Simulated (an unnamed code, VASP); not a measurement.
# Si74H22O47 (amorphous SiO2 on Si(100), 6.9 A) in two plane-wave programs

Aim: how closely do two programs agree when they are given the same cell, functional and k mesh? The cell is taken from a series of runs on this material, whose earlier steps may have relaxed or scaled it; both programs get it as it stands.

Method: plane waves, with VASP 6.6.1 beside it; single point at PBE, in the unnamed code.

### 1. Set-up

The cell holds 143 atoms: 74 Si, 22 H and 47 O. Cell: a = 10.900 Å, b = 10.900 Å, c = 30.884 Å, α = 90.0°, β = 90.0°, γ = 90.0°. It derives from Si (7 planes of diamond Si(100)). A slab of 7 planes of diamond Si(100) (starting lattice constant a = 5.45 A), 10.90 x 10.90 A in plane, H on the bonds of its bottom face. 71 atoms (18 Si, 47 O, 6 H) packed at random on it at 2.2 g/cm^3 (a layer of 8.0 A) and pushed apart as soft spheres. Langevin MD at fixed cell with the MACE-MP-0b2 small potential (Batatia et al., arXiv:2401.00096), steps of 1 fs: 0.42 ps at 3200 K with the crystal held, 3200 to 800 K in 1.2 ps with the crystal held, 800 to 300 K in 0.6 ps with its inner planes held; soft walls kept the melt out of the crystal while it was held; a soft lid kept the melt together. Then the atoms relaxed with the bottom plane held, under. Vacuum lies along c.

### 2. The unnamed code: single point, PBE

The unnamed code runs on its default PAW (the set named soft_2) files.

A single point gives forces, pressure and levels at one fixed geometry, so differences don't come from the geometry; what else differs is listed under the comparison.

The input, input.yaml:

```yaml
crystal:
  lattice:
    - [10.9, 0.0, 0.0]
    - [0.0, 10.9, 0.0]
    - [0.0, 0.0, 30.88386]
  atoms:
    - { symbol: Si, position: [0.99961, 0.0, 0.2149] }
    - { symbol: Si, position: [0.12505, 0.12505, 0.08098] }
    - { symbol: Si, position: [5.0e-05, 0.25005, 0.1251] }
    - { symbol: Si, position: [0.1257, 0.37465, 0.16963] }
    - { symbol: Si, position: [0.25005, 5.0e-05, 0.1251] }
    - { symbol: Si, position: [0.37558, 0.12438, 0.16963] }
    - { symbol: Si, position: [0.25009, 0.24825, 0.21417] }
    - { symbol: Si, position: [0.37505, 0.37505, 0.08098] }
    - { symbol: Si, position: [0.1264, 0.12261, 0.25921] }
    - { symbol: Si, position: [0.99719, 0.25094, 0.30225] }
    - { symbol: Si, position: [0.14104, 0.36535, 0.34572] }
    - { symbol: Si, position: [0.25063, 0.98973, 0.30413] }
    - { symbol: Si, position: [0.42999, 0.06898, 0.33987] }
    - { symbol: Si, position: [0.37576, 0.3726, 0.25833] }
    - { symbol: Si, position: [0.00194, 0.50083, 0.21359] }
    - { symbol: Si, position: [0.12505, 0.62505, 0.08098] }
    - { symbol: Si, position: [5.0e-05, 0.75005, 0.1251] }
    - { symbol: Si, position: [0.12357, 0.87573, 0.16952] }
    - { symbol: Si, position: [0.25005, 0.50005, 0.1251] }
    - { symbol: Si, position: [0.37528, 0.62396, 0.16947] }
    - { symbol: Si, position: [0.2479, 0.74859, 0.21283] }
    - { symbol: Si, position: [0.37505, 0.87505, 0.08098] }
    - { symbol: Si, position: [0.12495, 0.62647, 0.25824] }
    - { symbol: Si, position: [0.99864, 0.749, 0.30427] }
    - { symbol: Si, position: [0.11258, 0.86757, 0.35321] }
    - { symbol: Si, position: [0.25492, 0.5041, 0.30226] }
    - { symbol: Si, position: [0.38195, 0.62259, 0.3471] }
    - { symbol: Si, position: [0.37116, 0.87306, 0.25622] }
    - { symbol: Si, position: [0.50049, 0.00189, 0.21463] }
    - { symbol: Si, position: [0.62505, 0.12505, 0.08098] }
[... 107 atom lines left out ...]
    - { symbol: H, position: [0.77291, 0.79562, 0.61368] }
    - { symbol: H, position: [0.96965, 0.51859, 0.41084] }
    - { symbol: H, position: [0.01495, 0.77487, 0.47173] }
    - { symbol: H, position: [0.11997, 0.3701, 0.63845] }
    - { symbol: H, position: [0.70107, 0.32915, 0.38099] }
    - { symbol: H, position: [0.24719, 0.56961, 0.46646] }
kpoints:
  mp_grid: { grid: [1, 1, 1] }
hamiltonian:
  xc: pbe
scf:
  occupations: { method: fermi_dirac, width: 0.025 }
output:
  forces: true
```

Command:

```
> dft run input.yaml --threads 4 --pin off --max-ram 15872MiB --backend cpu --events-out ev --progress --plain --runs-dir out
```

Numbers of over 12 decimals in the logs are rounded to 6 here.

What it wrote:

```text
Engine: dft, aarch64-unknown-linux-gnu
Pseudopotentials: kind: paw
Pseudopotential: Si, paw, valence charge 4, recommended cutoff 420 eV (normal), Si.paw
Pseudopotential: H, paw, valence charge 1, recommended cutoff 420 eV (normal), H.paw
Pseudopotential: O, paw, valence charge 6, recommended cutoff 420 eV (normal), O.paw
Functional definition: PBE
  parameter kappa = 0.804
  parameter beta = 0.066725
  exchange = pbe_x(kappa = kappa, mu = beta*pi^2/3)
  correlation = pbe_c(beta = beta)
Crystal: 143 atoms, lattice volume = 3669.311 Å³
Basis set: ecut = 420 eV, 71751 PW (Γ), exchange–correlation on 150×150×432 points (8 copies of the dense FFT grid, shifted against one another)
Bands: 443, of which v1, the nominal top of the filled ones, is band 300 counted from 1 (299 counted from 0)
Symmetry: 1 space group operations
Space group: P1 (ITA 1), of the structure as read, at distance tolerance 1.5e-4 Å
k-points: 1
Non-local potential: Si, projectors of the file, l = 0: 2, l = 1: 2, l = 2: 2
Non-local potential: H, projectors of the file, l = 0: 2, l = 1: 1
Non-local potential: O, projectors of the file, l = 0: 2, l = 1: 2, l = 2: 1
PAW form: soft (Blöchl's): semilocal exchange-correlation on the pseudo side does not see the compensation charge
PAW one-centre angular grid: Si, 110 points (default); XC on 64 Gauss nodes
PAW one-centre angular grid: H, 110 points (default); XC on 64 Gauss nodes
PAW one-centre angular grid: O, 110 points (default); XC on 64 Gauss nodes
Initial density: superposition of atomic densities (neutral atoms: chi_scale 0, normalization atom), corrected by the library's trained network
Initial wavefunctions: pseudopotential atomic-orbital guess
Functional: x = pbe(κ = 0.804, μ = 0.219515), c = pbe(β = 0.066725)
SCF iter   1: F=—  HF=-74086.981676 eV  |F-HF|=—  |Δ(HF+E_count)|=         —  Δρ=2.42e-2  dr2=1.31e2  ethr=1.77e-3  ⟨swp⟩=7.0  Hψ=2196  notcnv=0  defer=101
preconditioner: auto → LDOS  [insulator: Δε(μ)=0.161 eV  Ē_g=9.712 eV  σ=0.025 eV  W_gap=0.92  n_scr=518 (ndim 8)  ℏωp=13.9 eV  f_vac=0.400  D(μ)=6.47/eV (n_scr^D=4)  ε∞_Penn≈3.1  β→1.0]
SCF iter   2: F=—  HF=-74105.822512 eV  |F-HF|=—  |Δ(HF+E_count)|=    1.88e1  Δρ=5.65e-2  dr2=5.14e2  ethr=1.77e-3  ⟨swp⟩=3.0  Hψ=779  notcnv=0  defer=130  recentre
SCF iter   3: F=—  HF=-74086.078121 eV  |F-HF|=—  |Δ(HF+E_count)|=    1.97e1  Δρ=2.32e-2  dr2=4.68e1  ethr=1.77e-3  ⟨swp⟩=4.0  Hψ=1277  notcnv=0  defer=117
SCF iter   4: F=—  HF=-74085.355951 eV  |F-HF|=—  |Δ(HF+E_count)|=   7.22e-1  Δρ=1.31e-2  dr2=7.62e0  ethr=1.77e-3  ⟨swp⟩=2.0  Hψ=310  notcnv=0  defer=21
automatic band count: iteration 4 solves 347 bands in place of 443: the levels show a gap, and the empty bands left out lie too high to hold charge; the band table lists the bands solved (type scf.n_extra_bands for more)
SCF iter   5: F=—  HF=-74084.711436 eV  |F-HF|=—  |Δ(HF+E_count)|=   6.45e-1  Δρ=9.51e-3  dr2=5.03e0  ethr=1.27e-3  ⟨swp⟩=1.0  Hψ=400  notcnv=0  defer=35
SCF iter   6: F=—  HF=-74085.313689 eV  |F-HF|=—  |Δ(HF+E_count)|=   6.02e-1  Δρ=2.22e-2  dr2=3.08e1  ethr=8.38e-4  ⟨swp⟩=6.0  Hψ=1638  notcnv=0  defer=32  recentre
automatic band count: iteration 6 solves 443 bands in place of 347: the levels no longer show a gap clear of their residuals, so the SCF keeps every band
SCF iter   7: F=—  HF=-74085.052986 eV  |F-HF|=—  |Δ(HF+E_count)|=   2.61e-1  Δρ=1.46e-2  dr2=8.48e0  ethr=8.38e-4  ⟨swp⟩=2.0  Hψ=511  notcnv=0  defer=37
SCF iter   8: F=—  HF=-74084.930666 eV  |F-HF|=—  |Δ(HF+E_count)|=   1.22e-1  Δρ=1.31e-2  dr2=3.54e0  ethr=8.38e-4  ⟨swp⟩=1.0  Hψ=310  notcnv=0  defer=37
SCF iter   9: F=—  HF=-74085.222515 eV  |F-HF|=—  |Δ(HF+E_count)|=   2.92e-1  Δρ=1.85e-2  dr2=3.33e1  ethr=5.89e-4  ⟨swp⟩=2.0  Hψ=813  notcnv=0  defer=52  recentre
SCF iter  10: F=—  HF=-74084.336405 eV  |F-HF|=—  |Δ(HF+E_count)|=   8.86e-1  Δρ=9.46e-3  dr2=9.45e0  ethr=5.89e-4  ⟨swp⟩=2.0  Hψ=568  notcnv=0  defer=52
SCF iter  11: F=—  HF=-74084.673640 eV  |F-HF|=—  |Δ(HF+E_count)|=   3.37e-1  Δρ=2.57e-2  dr2=3.54e1  ethr=5.89e-4  ⟨swp⟩=2.0  Hψ=813  notcnv=0  defer=66  recentre
SCF iter  12: F=—  HF=-74084.570943 eV  |F-HF|=—  |Δ(HF+E_count)|=   1.03e-1  Δρ=1.37e-2  dr2=4.13e0  ethr=5.89e-4  ⟨swp⟩=2.0  Hψ=558  notcnv=0  defer=66
SCF iter  13: F=—  HF=-74084.524779 eV  |F-HF|=—  |Δ(HF+E_count)|=   4.62e-2  Δρ=1.18e-2  dr2=5.20e0  ethr=5.89e-4  ⟨swp⟩=1.0  Hψ=510  notcnv=0  defer=58
SCF iter  14: F=—  HF=-74084.382871 eV  |F-HF|=—  |Δ(HF+E_count)|=   1.42e-1  Δρ=1.15e-2  dr2=3.92e0  ethr=5.89e-4  ⟨swp⟩=1.0  Hψ=310  notcnv=0  defer=58
SCF iter  15: F=—  HF=-74084.333956 eV  |F-HF|=—  |Δ(HF+E_count)|=   4.89e-2  Δρ=1.08e-2  dr2=3.66e0  ethr=5.89e-4  ⟨swp⟩=1.0  Hψ=510  notcnv=0  defer=66
SCF iter  16: F=—  HF=-74084.227234 eV  |F-HF|=—  |Δ(HF+E_count)|=   1.07e-1  Δρ=9.36e-3  dr2=2.84e0  ethr=5.89e-4  ⟨swp⟩=1.0  Hψ=310  notcnv=0  defer=66
[...]
SCF iter  71: F=-74084.067956 eV  HF=-74084.067956 eV  |F-HF|=1.84e-7  |Δ(HF+E_count)|=   6.39e-7  Δρ=1.05e-6  dr2=5.46e-8  ethr=1.67e-11  ⟨swp⟩=4.0  Hψ=1075  notcnv=0
SCF 1 converged in 71 iterations: F = -74084.067956 eV  dr2 = 5.46e-8
  greatest PAW one-centre occupation: 0.885 electrons in one spin orbital (limit 2), on the O atom at site 97 (counted from 0), in its partial waves of l = 0
SCF converged after 71 iterations
Free energy (F): -74084.067956 eV
Harris-Foulkes:  -74084.067956 eV  (|F-HF|=1.84e-7)
Internal energy: -74083.931763 eV  (E = F + TS)
E sigma→0 (E₀):  -74083.999860 eV
Entropy (-TS):   -0.136194 eV (-0.952 meV/atom)
Fermi energy:    0.191765 eV
--- Per-component energies (eV) ---
  E_band       = -4200.241300
  E_kinetic    = 11659.261010
  E_local      = -266442.300911  (includes V_loc(G=0)·N_el)
  E_nonlocal   = 4172.766463
  E_hartree    = 128221.880423
  E_xc         = -7745.845279
  E_vxc        = -8133.441098  (∫ρ·V_xc dr)
  E_paw        = -45406.792933  (= ΣΔE_a)
  E_vpaw       = -1900.381312  (= ΣTr[D̂ρ^β])
  E_aug_tail   = 0.090463  (compensation charges beyond the density's cutoff)
  E_ewald      = 101457.009002
  E_smearing   = -0.136194  (= −TS)
  E_closure    = -0.000000  (closes the sum)
  Σ components = -74084.067956   (vs F -74084.067956, Δ=0.00e0)
--- Forces (eV/Å), atoms counted from 1 ---
  atom   1  Si     0.01036334    -0.02980822    -0.02616668
  atom   2  Si     0.00395209     0.04762833     0.01867916
  atom   3  Si     0.06665153    -0.02840042    -0.11807256
  atom   4  Si     0.04880330    -0.00363337    -0.07927252
  atom   5  Si    -0.02803559     0.02559507    -0.08937251
  atom   6  Si    -0.01974295     0.03773950    -0.09482025
  atom   7  Si    -0.05392784    -0.00851319    -0.03888352
  atom   8  Si    -0.05295071     0.00389981     0.01173780
  atom   9  Si     0.08237384     0.03891374     0.48268391
  atom  10  Si    -0.22160661     0.13263248     0.56440261
  atom  11  Si    -0.25582540     0.14855879    -0.52863606
  atom  12  Si    -0.21992123     0.36063499     0.54432794
  atom  13  Si     0.47101039    -0.30043611    -0.73274787
  atom  14  Si     0.19080980    -0.19047235     0.35238526
  atom  15  Si     0.01015491     0.07819487    -0.09773668
  atom  16  Si     0.01198480    -0.01778515     0.03498305
  atom  17  Si    -0.04866627     0.06729650    -0.17376330
  atom  18  Si    -0.04579154    -0.04645557    -0.05800939
  atom  19  Si     0.08865470    -0.09345635    -0.20899743
  atom  20  Si    -0.06312899    -0.05054561    -0.07214973
  atom  21  Si     0.02931618    -0.11248645    -0.18539179
  atom  22  Si    -0.02991286    -0.04802172     0.03353808
  atom  23  Si    -0.18429973     0.14103581     0.08955596
  atom  24  Si    -0.08884085    -0.14568031    -0.48272172
[...]
atom 136  O     -0.10166265     0.02474074    -0.00758062
  atom 137  O     -0.03050077    -0.00517003    -0.21216752
  atom 138  H     -0.04749720    -0.01898808    -0.02438482
  atom 139  H     -0.02947376     0.01114218    -0.24536281
  atom 140  H     -0.07802291     0.11218829    -0.19414890
  atom 141  H     -0.00063408     0.04705666    -0.03374758
  atom 142  H      0.19790720    -0.09649459     0.06641283
  atom 143  H      0.22840306     0.07225762    -0.06228095
  max |Σ_I F_I| component: 6.69e-5 eV/Å
```

Elapsed: 3.5 min, on 4 threads of Arm Neoverse V1, shared host; peak memory 4.3 GiB.

### 3. VASP: single point, PBE

The same cell, functional, mesh and smearing now go to VASP, with its own data sets and cutoff.

Lines of VASP's logs that name or quote its potential files are left out.

The input, INCAR:

```
SYSTEM = Si74H22O47
PREC = Accurate
ENCUT = 520
EDIFF = 1E-06
NELM = 120
ISMEAR = -1
SIGMA = 0.025
LREAL = Auto
ALGO = Normal
GGA = PE
NBANDS = 400
LORBIT = 11
LWAVE = .FALSE.
LCHARG = .FALSE.
ISIF = 2
LASPH = .TRUE.
GGA_COMPAT = .FALSE.
```

The input, POSCAR:

```
Si74H22O47
1.0
   10.9000000000      0.0000000000      0.0000000000
    0.0000000000     10.9000000000      0.0000000000
    0.0000000000      0.0000000000     30.8838600000
Si H O
74 22 47
Direct
    0.9996100000      0.0000000000      0.2149000000
    0.1250500000      0.1250500000      0.0809800000
    0.0000500000      0.2500500000      0.1251000000
    0.1257000000      0.3746500000      0.1696300000
    0.2500500000      0.0000500000      0.1251000000
    0.3755800000      0.1243800000      0.1696300000
    0.2500900000      0.2482500000      0.2141700000
    0.3750500000      0.3750500000      0.0809800000
    0.1264000000      0.1226100000      0.2592100000
    0.9971900000      0.2509400000      0.3022500000
    0.1410400000      0.3653500000      0.3457200000
    0.2506300000      0.9897300000      0.3041300000
    0.4299900000      0.0689800000      0.3398700000
    0.3757600000      0.3726000000      0.2583300000
    0.0019400000      0.5008300000      0.2135900000
    0.1250500000      0.6250500000      0.0809800000
    0.0000500000      0.7500500000      0.1251000000
    0.1235700000      0.8757300000      0.1695200000
    0.2500500000      0.5000500000      0.1251000000
    0.3752800000      0.6239600000      0.1694700000
    0.2479000000      0.7485900000      0.2128300000
    0.3750500000      0.8750500000      0.0809800000
    0.1249500000      0.6264700000      0.2582400000
    0.9986400000      0.7490000000      0.3042700000
    0.1125800000      0.8675700000      0.3532100000
    0.2549200000      0.5041000000      0.3022600000
    0.3819500000      0.6225900000      0.3471000000
    0.3711600000      0.8730600000      0.2562200000
    0.5004900000      0.0018900000      0.2146300000
    0.6250500000      0.1250500000      0.0809800000
[... 107 atom lines left out ...]
    0.0700500000      0.6279600000      0.5372000000
    0.7331500000      0.7241500000      0.5091200000
    0.1871400000      0.9461600000      0.5447100000
    0.9629200000      0.4313200000      0.6927000000
    0.5574600000      0.1428900000      0.5517500000
    0.5431000000      0.2276700000      0.4683000000
```

The input, KPOINTS:

```
Automatic mesh
0
Gamma
1 1 1
0 0 0
```

The projector-augmented-wave data sets are Si, H and O (PBE family, release 64).

Command:

```
> export OMP_NUM_THREADS=3
> mpirun -np 1 vasp_gam
```

What it wrote:

```text
[banner, memory and clock lines left out]
running    1 mpi-ranks, on    1 nodes
[...]
Offloading initialized ...    1 GPUs detected
[...]
LDA part: xc-table for (Slater+PW92), standard interpolation
 POSCAR, INCAR and KPOINTS ok, starting setup
[...]
entering main loop
       N       E                     dE             d eps       ncg     rms          rms(c)
DAV:   1     0.506389223852E+04    0.50639E+04   -0.28177E+05   824   0.130E+03
DAV:   2    -0.157998547578E+03   -0.52219E+04   -0.49371E+04  1024   0.284E+02
DAV:   3    -0.892346498518E+03   -0.73435E+03   -0.72750E+03  1008   0.113E+02
DAV:   4    -0.920351299164E+03   -0.28005E+02   -0.27791E+02   968   0.237E+01
[...]
DAV:  66    -0.841078869635E+03   -0.14543E-05   -0.20706E-07   592   0.380E-04    0.163E-03
DAV:  67    -0.841078870817E+03   -0.11820E-05   -0.54524E-08   576   0.295E-04    0.109E-03
DAV:  68    -0.841078871440E+03   -0.62256E-06   -0.32264E-08   584   0.172E-04
   1 F= -.84107887E+03 E0= -.84101055E+03  d E =-.136641E+00
```

OUTCAR, selected parts (step 3):

```text
  FREE ENERGIE OF THE ION-ELECTRON SYSTEM (eV)
  ---------------------------------------------------
  free  energy   TOTEN  =      -841.0788714397 eV

  energy  without entropy=     -840.9422300477  energy(sigma->0) =     -841.01055074

[... 1 further part left out ...]
```

### 4. Comparison

Known differences besides the PAW data sets themselves: the cutoff is 420 eV in the unnamed code and 520 eV in VASP (PREC = Accurate, projectors in real space). Total energies have different zeros and are not compared.

Forces on 10 of the 143 atoms, picked by the larger force of the two programs (eV/Å; atoms numbered as in POSCAR):

```csv
atom,"unnamed code x, y, z","VASP x, y, z"
Si27,"0.336, 0.568, 0.753","0.335, 0.566, 0.747"
Si64,"0.139, 0.917, 0.913","0.141, 0.871, 0.841"
Si70,"-0.538, 0.829, 0.415","-0.576, 0.852, 0.391"
Si74,"-0.208, 0.226, 1.036","-0.193, 0.231, 0.951"
O99,"-0.685, -0.605, -1.151","-0.695, -0.609, -1.161"
O105,"0.829, -1.362, 0.292","0.348, -0.570, 0.145"
O120,"0.865, 0.156, -0.504","0.823, 0.198, -0.505"
O128,"0.440, -1.126, -0.926","0.439, -1.132, -0.920"
O132,"0.588, -0.485, -0.661","0.586, -0.493, -0.668"
O141,"-0.837, 1.385, -0.347","-0.355, 0.593, -0.202"
```

The forces differ by 85 meV/Å r.m.s., which is 31.6 % of the r.m.s. force of 0.27 eV/Å (both taken over all components).

### 5. Outcome

| Item | Value |
| --- | --- |
| r.m.s. force difference (single point, PBE) | 32 % of the r.m.s. force |

In words: The r.m.s. force difference is 32 % of the r.m.s. force (single point, PBE), beyond the 3 % picked in this series as the mark of a large difference. No further run was made for the single point, PBE pair, so its cause stays open. Differences of this kind measure data sets and numerical settings, not the functional's error against experiment.

[Lines on the potential files, build, host, timing and source positions are cut from VASP's logs without a mark.]

[Logs are printed without paths, hosts, clocks, repeated set-up lines and the standing remarks that a program may print on its own settings, such as how far it seeks lower states.]

[Hosts, paths, dates, database ids (printed as entryN), source tags and the programs' standing remarks are cut or masked in the printed files.]
